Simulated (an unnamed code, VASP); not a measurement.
# TaN in two plane-wave programs, part 3 of 3

One calculation is typed for both programs; each brings its own data sets. How far apart do they land? The cell is taken from a series of runs on this material, whose earlier steps may have relaxed, scaled, displaced or heated it; both programs get it as it stands.

VASP 6.6.1 and the unnamed code.

So far: Set-up; the unnamed code: zone-centre phonons, PBEsol, pair 1; VASP: zone-centre phonons, PBEsol, pair 1; Differences.

## 5. VASP: zone-centre phonons, PBEsol, pair 2

Level of this step: PBEsol; plane waves and PAW (N, Ta_pv) (VASP).

Second derivatives magnify differences that forces hide, and they need a tight electronic threshold. The cell compared in this pair holds 20.28 Å³, against 19.98 Å³ for the pair before.

INCAR reads:

```
SYSTEM = TaN
PREC = Accurate
ENCUT = 600
EDIFF = 1E-08
NELM = 120
ISMEAR = 1
SIGMA = 0.2
LREAL = .FALSE.
ALGO = Normal
GGA = PS
NBANDS = 14
LASPH = .TRUE.
LORBIT = 11
LWAVE = .FALSE.
LCHARG = .FALSE.
ISIF = 2
IBRION = 8
GGA_COMPAT = .FALSE.
KPAR = 2
```

POSCAR reads:

```
TaN
1.0
    0.0000000000      2.1436458501      2.2067968613
    2.1436458501      0.0000000000      2.2067968613
    2.1436458501      2.1436458501      0.0000000000
N Ta
1 1
Direct
    0.0000000000      0.0000000000      0.0000000000
    0.5000000000      0.5000000000      0.5000000000
```

KPOINTS reads:

```
Automatic mesh
0
Gamma
16 16 16
0 0 0
```

The projector-augmented-wave data sets are N and Ta_pv (PBE family, release 64).

Command:

```sh
> mpirun -np 2 vasp_std
```

Numbers of over 12 decimals in the logs are rounded to 6 here.

The log of the run:

```text
[banner, memory and clock lines left out]
running    2 mpi-ranks, on    1 nodes
[...]
[... a notice as in an earlier step ...]

 LDA part: xc-table for (Slater+PW92), standard interpolation
 POSCAR, INCAR and KPOINTS ok, starting setup
[...]
entering main loop
       N       E                     dE             d eps       ncg     rms          rms(c)
DAV:   1     0.965467196164E+02    0.96547E+02   -0.97617E+03  9780   0.136E+03
DAV:   2    -0.226563631273E+02   -0.11920E+03   -0.11232E+03 11896   0.345E+02
DAV:   3    -0.259366231490E+02   -0.32803E+01   -0.32286E+01 11346   0.540E+01
DAV:   4    -0.259553518412E+02   -0.18729E-01   -0.18709E-01 11356   0.403E+00
[...]
DAV:  13    -0.231574863867E+02    0.15003E-06   -0.22675E-07 10996   0.404E-03    0.587E-04
DAV:  14    -0.231574863700E+02    0.16706E-07   -0.74538E-09  8756   0.114E-03    0.555E-04
DAV:  15    -0.231574863632E+02    0.67723E-08   -0.11222E-09  5924   0.498E-04
   1 F= -.23157486E+02 E0= -.23157243E+02  d E =-.731388E-03
[...]
RMM:  11    -0.161960651516E+00   -0.47788E-07   -0.12186E-07 37330   0.920E-05    0.520E-06
RMM:  12    -0.161960678324E+00   -0.26808E-07   -0.39136E-08 34837   0.437E-05    0.617E-07
RMM:  13    -0.161960683209E+00   -0.48846E-08   -0.28626E-08 30639   0.244E-05    0.706E-07
 first order change of Fermi-energy   0.24860E-03
 force on displaced ion       2 direction 1 : -11.478   0.000   0.000
 Linear response progress:
  Degree of freedom:   4/  4
       N       E                     dE             d eps       ncg     rms          rms(c)
RMM:   1    -0.136747622828E+00   -0.13675E+00    0.11416E+01 10408   0.241E+01
RMM:   2    -0.164434343340E+00   -0.27687E-01   -0.25902E-02 15284   0.147E+00    0.100E-01
RMM:   3    -0.163839633721E+00    0.59471E-03   -0.19980E-03 17837   0.292E-01    0.465E-02
RMM:   4    -0.163416273168E+00    0.42336E-03   -0.14874E-04 19091   0.821E-02    0.184E-02
[...]
RMM:  11    -0.163211639274E+00   -0.11457E-07   -0.15220E-07 21118   0.779E-05    0.375E-06
RMM:  12    -0.163211654346E+00   -0.15072E-07   -0.64813E-08 19341   0.372E-05    0.123E-06
RMM:  13    -0.163211654081E+00    0.26540E-09   -0.45767E-08 17531   0.213E-05    0.661E-07
 first order change of Fermi-energy   0.50498E-03
 force on displaced ion       2 direction 3 :   0.000   0.000  -6.456
 Linear response finished
```

Parts of OUTCAR (step 5):

```text
  Total        2.6201944      2.6201944      0.1574178      0.0000000     -0.0000000      0.0000000
  in kB      206.9882378    206.9882378     12.4355806      0.0000000     -0.0000000      0.0000000
  external PRESSURE =     142.1373521 kB  Pullay stress =       0.0000000 kB

 POSITION                                       TOTAL-FORCE (eV/Angst)
 -----------------------------------------------------------------------------------
      0.00000      0.00000      0.00000         0.000000      0.000000      0.000000
      2.14365      2.14365      2.20680        -0.000000     -0.000000      0.000000
 -----------------------------------------------------------------------------------
    total drift:                                0.000000      0.000000      0.000000

[... 1 part as in an earlier step ...]

[... 1 further part left out ...]
```

## 6. The unnamed code: zone-centre phonons, PBEsol, pair 2

The same cell, functional, mesh and smearing now go to the unnamed code, which takes its cutoff from its data sets.

The cell is taken from a series of runs on this material, whose earlier steps may have relaxed, scaled, displaced or heated it; both programs get it as it stands.

input.yaml reads:

```yaml
crystal:
  lattice:
    - [0.0, 2.1436458501, 2.2067968613]
    - [2.1436458501, 0.0, 2.2067968613]
    - [2.1436458501, 2.1436458501, 0.0]
  atoms:
    - { symbol: "N", position: [0.0, 0.0, 0.0] }
    - { symbol: Ta, position: [0.5, 0.5, 0.5] }
kpoints:
  mp_grid: { grid: [16, 16, 16] }
hamiltonian:
  xc: pbesol
  pseudopotentials: { kind: paw, paw: { folder: soft_1 }, xc_functional: pbe }
scf:
  occupations: { method: methfessel_paxton, width: 0.2 }
output:
  eigenvalues: true
phonons:
  method: dfpt
```

Command:

```sh
> dft run input.yaml --threads 4 --pin off --max-ram 10240MiB --backend cpu --events-out ev --progress --plain --runs-dir out
```

The log of the run:

```text
[...]
Crystal: 2 atoms, lattice volume = 20.281 Å³
Basis set: ecut = 420 eV, 403 PW (Γ), exchange–correlation on 48×48×48 points (8 copies of the dense FFT grid, shifted against one another)
Bands: 13, of which v1, the nominal top of the filled ones, is band 9 counted from 1 (8 counted from 0)
Symmetry: 16 space group operations
k-points: 621 of 4096 (irreducible under 8 space group operations)
[...]
k-point 2: bands = [... 5 lower, 16.9752, 17.4182, 17.5201, 20.7118, 20.9402, 20.9596, 23.6445, 24.2776, ... 4 higher]
  k-point 620: bands = [... 5 lower, 15.6093, 16.7490, 17.9082, 17.9082, 24.7963, 26.3967, 26.3967, 27.5611, ... 4 higher]
[...]
ASR residual: 4.547e-5 → 0.000e0 eV/Å²; symmetrization residual: 3.935e-7 eV/Å²
  ASR residual per site (eV/Å²): 2.00e-5 4.55e-5
  Γ frequencies (cm⁻¹): 0.00 0.00 0.00 367.29 488.19 488.19
[...]
[key lines of the parts left out:]
SCF converged after 8 iterations
Free energy (F): -10187.932343 eV
Fermi energy:    22.534179 eV
```

It took 15 s on 4 threads of Intel Xeon Platinum 8488C (Sapphire Rapids), shared host; peak memory 0.94 GiB.

## 7. Differences

What differs besides the data sets and the points named for the pairs above, as far as they apply: the data sets hold 18 valence electrons in the unnamed code (on its PAW soft_1 files) and 16 in VASP. Total energies have different zeros and are not compared.

The two programs side by side:

| quantity | unnamed code | VASP | difference |
| --- | --- | --- | --- |
| optical mode 1 (cm⁻¹) | 367.3 | 367.6 | -0.08 % |
| optical mode 2 to 3 (cm⁻¹) | 488.2 | 490.1 | -0.39 % |

Modes are paired by rising frequency, not by their patterns, so a pair may set unlike modes beside each other; they are those without the splitting of longitudinal modes.

## 8. What came out

```yaml
r_m_s_difference_of_the_optical_zone_centre_modes_each_program_s_sorted_by_frequency_zone_centre_phonons_pbesol_pair_1: 2.0 cm⁻¹
r_m_s_difference_of_the_optical_zone_centre_modes_each_program_s_sorted_by_frequency_zone_centre_phonons_pbesol_pair_2: 1.6 cm⁻¹
```

What this shows: The r.m.s. difference of the optical zone-centre modes, each program's sorted by frequency is 2.0 cm⁻¹ (zone-centre phonons, PBEsol, pair 1). The data sets hold unlike numbers of valence electrons (18 in the unnamed code and 16 in VASP), so part of the differences may come from the potentials. How closely two codes agree says nothing of how well the functional describes the real material.

[Lines on the potential files, build, host, timing and source positions are cut from VASP's logs without a mark.]

[Logs are printed without paths, hosts, clocks, repeated set-up lines and the standing remarks that a program may print on its own settings, such as how far it seeks lower states.]

[Hosts, paths, dates, database ids (printed as entryN), source tags and the programs' standing remarks are cut or masked in the printed files.]

[VASP runs that did not converge can be left out without a line of their own.]
